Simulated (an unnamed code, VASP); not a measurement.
# SnO2 (Cassiterite) in two plane-wave programs, part 2 of 2

One calculation is typed for both programs; each brings its own data sets. How far apart do they land? The cell is taken from a series of runs on this material, whose earlier steps may have relaxed, scaled, displaced or heated it; both programs get it as it stands.

VASP 6.6.1 and the unnamed code.

So far. Step 2 (VASP: single point, HSE06): The run ends at a pressure of -5.24 GPa, with forces up to 0.10 eV/Å.

## 3. The unnamed code: single point, HSE06

Level of this step: the unnamed code beside VASP: Kohn-Sham DFT, plane waves, HSE06 (unnamed code).

The unnamed code runs on its default PAW (the set named soft_2) files.

The same cell, functional and mesh now go to the unnamed code, which takes its cutoff from its data sets.

input.yaml reads:

```yaml
crystal:
  lattice:
    - [4.83276, 0.0, 0.0]
    - [0.0, 4.83276, 0.0]
    - [0.0, 0.0, 3.1865]
  atoms:
    - { symbol: Sn, position: [0.0, 0.0, 0.0] }
    - { symbol: Sn, position: [0.5, 0.5, 0.5] }
    - { symbol: O, position: [0.3059321215, 0.3059321215, 0.0] }
    - { symbol: O, position: [0.1940678785, 0.8059321215, 0.5] }
    - { symbol: O, position: [0.6940678785, 0.6940678785, 0.0] }
    - { symbol: O, position: [0.8059321215, 0.1940678785, 0.5] }
kpoints:
  mp_grid: { grid: [4, 4, 4] }
  band_path:
    path:
      - [0.0, 0.0, 0.0]
      - [0.0, 0.5, 0.0]
      - [0.5, 0.5, 0.0]
      - [0.0, 0.0, 0.5]
      - [0.0, 0.5, 0.5]
      - [0.5, 0.5, 0.5]
    npoints: 1
hamiltonian:
  xc: hse06
scf:
  occupations: { method: fixed }
  n_extra_bands: 6
output:
  eigenvalues: true
```

Launch:

```sh
$ dft run input.yaml --threads 3 --pin off --max-ram 92160MiB --backend cuda --devices 1 --max-vram 13GiB --events-out ev --progress --plain --runs-dir out
```

Numbers of over 12 decimals in the logs are rounded to 6 here.

The log of the run:

```text
scf.n_extra_bands = 6 over 26 filled bands (N_el = 52.0): the run solves 32 bands
GPUs: using 1 of 1 available (devices: 1).
Engine: dft, x86_64-unknown-linux-gnu
Pseudopotentials: kind: paw
Pseudopotential: Sn, paw, valence charge 14, recommended cutoff 420 eV (normal), Sn.paw
Pseudopotential: O, paw, valence charge 6, recommended cutoff 420 eV (normal), O.paw
Functional definition: HSE06
  parameter a = 0.25
  parameter omega = 0.11/bohr
  exchange = pbe_x - a*pbe_x_sr(omega) + a*exact_x_sr(omega)
  correlation = pbe_c
davidson cushion auto → on  (no smearing: the cushion is to keep the highest requested band from converging to the state above it; pin scf.eigensolver.cushion to override)
device memory: the entry about to start is reckoned to put 0.9 GiB on a device that reports 51.1 GiB free (of which the cap on the GPU budget leaves the run 13.0 GiB)
GPU FFT provider: cuFFT
GPU libraries: cuBLAS 13.8.2, cuFFT 12.4.0, cuSOLVER 12.3.4
Crystal: 6 atoms, lattice volume = 74.423 Å³
Basis set: ecut = 420 eV, 1447 PW (Γ)
Bands: 32, of which v1, the nominal top of the filled ones, is band 26 counted from 1 (25 counted from 0)
Symmetry: 16 space group operations
Space group: P42/mnm (ITA 136), of the structure as read, at distance tolerance 4.2e-5 Å
k-points: 18 of 64
Non-local potential: Sn, projectors of the file, l = 0: 2, l = 1: 2, l = 2: 2, l = 3: 2
Non-local potential: O, projectors of the file, l = 0: 2, l = 1: 2, l = 2: 1
PAW form: soft (Blöchl's): semilocal exchange-correlation on the pseudo side does not see the compensation charge
PAW frozen core: Sn, regenerated for the run's functional, and the local potential with it (the file was generated under x = pbe(κ = 0.804, μ = 0.219515), c = pbe(β = 0.066725))
PAW frozen core: O, regenerated for the run's functional, and the local potential with it (the file was generated under x = pbe(κ = 0.804, μ = 0.219515), c = pbe(β = 0.066725))
PAW one-centre angular grid: Sn, 590 points (default); XC on 64 Gauss nodes
PAW one-centre angular grid: O, 110 points (default); XC on 96 Gauss nodes
Initial density: superposition of atomic densities (neutral atoms: chi_scale 0, normalization atom), corrected by the library's trained network
Initial wavefunctions: pseudopotential atomic-orbital guess
GPU buffer pool allocated for 31104 grid points (all kernels)
GPU transforms: local potential and band sums: pruned to the plane-wave sphere, on 36×36×24
Functional: x = pbe(κ = 0.804, μ = 0.219515), c = pbe(β = 0.066725), warm-up for x = pbe(κ = 0.804, μ = 0.219515) + 0.25 (exact − pbe) at short range (hse, ω = 0.207870 Å⁻¹), c = pbe(β = 0.066725); HSE06 as pw.x's `hse` composes it (authors' and Libxc's form: `xc: wpbeh`)
SCF iter   1: F=—  HF=-14317.942259 eV  |F-HF|=—  |Δ(HF+E_count)|=         —  Δρ=1.25e-3  dr2=4.22e-4  ethr=1.77e-3  ⟨swp⟩=7.3  Hψ=2686  notcnv=0
preconditioner: auto → none  [insulator: Δε(μ)=0.876 eV  Ē_g=19.455 eV  n_scr=18 (ndim 8)  ℏωp=31.0 eV  f_vac=0.037]
SCF iter   2: F=-14317.946998 eV  HF=-14317.946732 eV  |F-HF|=2.66e-4  |Δ(HF+E_count)|=   4.47e-3  Δρ=5.31e-4  dr2=6.27e-5  ethr=8.11e-7  ⟨swp⟩=7.7  Hψ=2943  notcnv=0  defer=11
SCF 1 stopped early in 2 iterations: F = -14317.946998 eV  dr2 = 6.27e-5
  greatest PAW one-centre occupation: 0.996 electrons in one spin orbital (limit 2), on the Sn atom at site 0 (counted from 0), in its partial waves of l = 2
device memory: the entry about to start is reckoned to put 1.4 GiB (of the 1.4 GiB reckoned in all, the device holds 0.1 GiB already) on a device that reports 48.5 GiB free (of which the cap on the GPU budget leaves the run 12.9 GiB)
GPU FFT provider: cuFFT
GPU libraries: cuBLAS 13.8.2, cuFFT 12.4.0, cuSOLVER 12.3.4
Initial density: handed on by an earlier stage of this run
Initial wavefunctions: those handed on with the density
GPU buffer pool allocated for 31104 grid points (all kernels)
GPU transforms: local potential and band sums: pruned to the plane-wave sphere, on 36×36×24
Functional: x = pbe(κ = 0.804, μ = 0.219515) + 0.25 (exact − pbe) at short range (hse, ω = 0.207870 Å⁻¹), c = pbe(β = 0.066725); HSE06 as pw.x's `hse` composes it (authors' and Libxc's form: `xc: wpbeh`)
Exchange kernel: α = 0.2500, screened, ω = 0.2079 Å⁻¹, Wigner–Seitz truncation, v(0) = 1028.0524 eV·Å³, q-mesh 4×4×4, nearest image of the exchange supercell L = 12.75 Å, pair-density grid 30×30×20, without the augmentation charges, whose exchange is taken in its separable form by FFT convolution over the k-point mesh (sized by the pseudopotential files, 36×36×24 at the most), smooth part of the exact exchange by density-matrix convolution in up to 2.25 GiB of GPU memory as planned if the GPU has room (build and FFT work areas not counted)
Frozen-core exchange: fock
SCF iter   1: F=—  HF=-14325.478057 eV  |F-HF|=—  |Δ(HF+E_count)|=         —  Δρ=1.04e-2  dr2=5.41e-2  ethr=1.21e-6  ⟨swp⟩=8.2  Hψ=3241  notcnv=0
preconditioner: auto → none  [insulator: Δε(μ)=2.594 eV  Ē_g=22.134 eV  n_scr=18 (ndim 8)  ℏωp=31.0 eV  f_vac=0.037]
SCF iter   2: F=—  HF=-14325.463820 eV  |F-HF|=—  |Δ(HF+E_count)|=   1.42e-2  Δρ=5.72e-3  dr2=1.10e-2  ethr=1.21e-6  ⟨swp⟩=4.8  Hψ=2239  notcnv=0
SCF iter   3: F=—  HF=-14325.486437 eV  |F-HF|=—  |Δ(HF+E_count)|=   2.26e-2  Δρ=2.85e-3  dr2=5.62e-3  ethr=1.21e-6  ⟨swp⟩=4.3  Hψ=2144  notcnv=0
iter 4 solved again at ethr=1.34e-8 eV; its pass at ethr=1.21e-6 eV (dr2=6.98e-6 eV) is discarded
SCF iter   4: F=—  HF=-14325.484764 eV  |F-HF|=—  |Δ(HF+E_count)|=   1.67e-3  Δρ=1.35e-4  dr2=7.61e-5  ethr=1.34e-8  ⟨swp⟩=3.4  Hψ=3423  notcnv=0
SCF iter   5: F=—  HF=-14325.485168 eV  |F-HF|=—  |Δ(HF+E_count)|=   4.03e-4  Δρ=3.16e-4  dr2=6.80e-5  ethr=1.34e-8  ⟨swp⟩=4.9  Hψ=2312  notcnv=0
SCF iter   6: F=-14325.485145 eV  HF=-14325.485148 eV  |F-HF|=3.41e-6  |Δ(HF+E_count)|=   1.95e-5  Δρ=8.05e-5  dr2=7.33e-6  ethr=1.34e-8  ⟨swp⟩=4.2  Hψ=2022  notcnv=0
SCF 2 stopped early in 6 iterations: F = -14325.485145 eV  dr2 = 7.33e-6
  greatest PAW one-centre occupation: 0.996 electrons in one spin orbital (limit 2), on the Sn atom at site 1 (counted from 0), in its partial waves of l = 2
hybrid outer 1: dexx = +2.627e-2 eV, tail = 1.30e-4 eV
GPU FFT provider: cuFFT
GPU libraries: cuBLAS 13.8.2, cuFFT 12.4.0, cuSOLVER 12.3.4
GPU buffer pool allocated for 31104 grid points (all kernels)
GPU transforms: local potential and band sums: pruned to the plane-wave sphere, on 36×36×24
Exchange kernel: α = 0.2500, screened, ω = 0.2079 Å⁻¹, Wigner–Seitz truncation, v(0) = 1028.0524 eV·Å³, q-mesh 4×4×4, nearest image of the exchange supercell L = 12.75 Å, pair-density grid 30×30×20, without the augmentation charges, whose exchange is taken in its separable form by FFT convolution over the k-point mesh (sized by the pseudopotential files, 36×36×24 at the most), smooth part of the exact exchange by density-matrix convolution in up to 2.25 GiB of GPU memory as planned if the GPU has room (build and FFT work areas not counted)
Frozen-core exchange: fock
SCF iter   1: F=—  HF=-14325.484432 eV  |F-HF|=—  |Δ(HF+E_count)|=         —  Δρ=2.89e-5  dr2=4.60e-7  ethr=1.25e-6  ⟨swp⟩=3.9  Hψ=1380  notcnv=0
preconditioner: auto → none  [insulator: Δε(μ)=2.592 eV  Ē_g=22.171 eV  n_scr=18 (ndim 8)  ℏωp=31.0 eV  f_vac=0.043]
SCF iter   2: F=—  HF=-14325.484436 eV  |F-HF|=—  |Δ(HF+E_count)|=   3.83e-6  Δρ=3.04e-5  dr2=3.28e-7  ethr=5.37e-10  ⟨swp⟩=6.4  Hψ=2626  notcnv=0  defer=2
iter 3 solved again at ethr=2.98e-11 eV; its pass at ethr=5.37e-10 eV (dr2=1.55e-8 eV) is discarded
SCF iter   3: F=-14325.484435 eV  HF=-14325.484435 eV  |F-HF|=2.07e-9  |Δ(HF+E_count)|=   6.54e-8  Δρ=8.43e-6  dr2=3.05e-8  ethr=2.98e-11  ⟨swp⟩=3.7  Hψ=2911  notcnv=0
SCF 3 converged in 3 iterations: F = -14325.484435 eV  dr2 = 3.05e-8
hybrid outer 2: dexx = +1.322e-6 eV, tail = 9.91e-8 eV, Δε = 4.62e-3 eV (about 1.97e-4 eV left of the loop's levels)
the search or the solves at the SCF's close seem to have found levels that the self-consistency loop had missed (the run counts 2). By its estimate they hold under 1e-12 electrons; where the run keeps them, the occupations were computed again with them
device memory: the entry about to start is reckoned to put 0.5 GiB on a device that reports 51.3 GiB free (of which the cap on the GPU budget leaves the run 13.0 GiB)
NSCF: frozen V_eff on 6 k-points
hybrid SCF converged: 2 outer / 9 inner (+2 warm-up), last move |dexx| = 1.32e-6 eV, tail = 9.91e-8 eV
Stability not checked: this state was not tested for a lower state beside it, because the functional holds exact exchange (a hybrid, or Hartree-Fock), whose exchange loop this test does not read (fock_operator; see scf.lower_state_search)
Free energy (F): -14325.484435 eV
Frozen-core exchange: fock
Harris-Foulkes:  -14325.484435 eV  (|F-HF|=2.07e-9)
Internal energy: -14325.484435 eV  (E = F + TS)
E sigma→0 (E₀):  -14325.484435 eV
Fermi energy:    7.601692 eV
--- Per-component energies (eV) ---
  E_band       = -250.109147
  E_kinetic    = 1082.133064
  E_local      = -2946.291587  (includes V_loc(G=0)·N_el)
  E_nonlocal   = 128.123574
  E_hartree    = 1524.651463
  E_xc         = -831.494846
  E_vxc        = -446.956330  (∫ρ·V_xc dr)
  E_exx        = -151.796083  (= α·E_x^exact, valence–valence)
  E_paw        = -9010.088579  (= ΣΔE_a)
  E_vpaw       = -812.837670  (= ΣTr[D̂ρ^β])
  E_aug_tail   = 0.009828  (compensation charges beyond the density's cutoff)
  E_ewald      = -4121.142376
  E_core_change = 0.411106  (= ΣΔE_core)
  E_smearing   = -0.000000  (= −TS)
  E_closure    = -0.000000  (closes the sum)
  Σ components = -14325.484435   (vs F -14325.484435, Δ=0.00e0)
--- Band table (eV; the first three rows and the last of 18) ---
  k-point 0: bands = [... 22 lower, 6.6095, 6.8964, 6.8964, 7.6017, 10.1938, 15.6510, 15.7280, 15.7280, ... 2 higher]
  k-point 1: bands = [... 22 lower, 5.1933, 6.8164, 6.8164, 7.1092, 12.8651, 16.4390, 17.9289, 17.9289, ... 2 higher]
  k-point 2: bands = [... 22 lower, 5.9447, 5.9447, 6.3085, 6.3085, 15.4752, 15.4752, 19.0797, 19.0797, ... 2 higher]
  k-point 17: bands = [... 22 lower, 6.6652, 6.6652, 6.7109, 6.7109, 13.9880, 13.9880, 18.2538, 18.2538, ... 2 higher]
```

Elapsed: 20 s, on 1 × NVIDIA H100 80GB HBM3 (shared by up to 6 runs) with 3 threads of AMD EPYC 7R13 (Zen 3), shared host; peak memory 1.3 GiB.

## 4. Differences

Known differences besides the potentials themselves: exact exchange at q = 0 is treated differently, which shows on coarse meshes; VASP keeps PBE cores, the unnamed code makes them for the functional; fixed occupations in the unnamed code, narrow Gaussian smearing in VASP; the cutoff is 420 eV in the unnamed code and 520 eV in VASP; VASP takes a coarser grid for exact exchange (PRECFOCK = Fast). Total energies have different zeros and are not compared.

Compared:

| quantity | unnamed code | VASP | difference |
| --- | --- | --- | --- |
| gap on the k mesh (eV) | 2.592 | 2.581 | +0.011 |

A gap on the mesh is an upper bound, since the band edges may lie between its points.

## 5. Summary of results

```
difference in gap on the k mesh (single point, HSE06) : 0.011 eV
```

In words: The difference in gap on the k mesh is 0.011 eV (single point, HSE06), within the 0.08 eV picked in this series as the mark of a large difference. How closely two codes agree says nothing of how well the functional describes the real material.

[Lines on the potential files, build, host, timing and source positions are cut from VASP's logs without a mark.]

[Logs are printed without paths, hosts, clocks, repeated set-up lines and the standing remarks that a program may print on its own settings, such as how far it seeks lower states.]

[Hosts, paths, dates, database ids (printed as entryN), source tags and the programs' standing remarks are cut or masked in the printed files.]

[VASP runs that did not converge can be left out without a line of their own.]
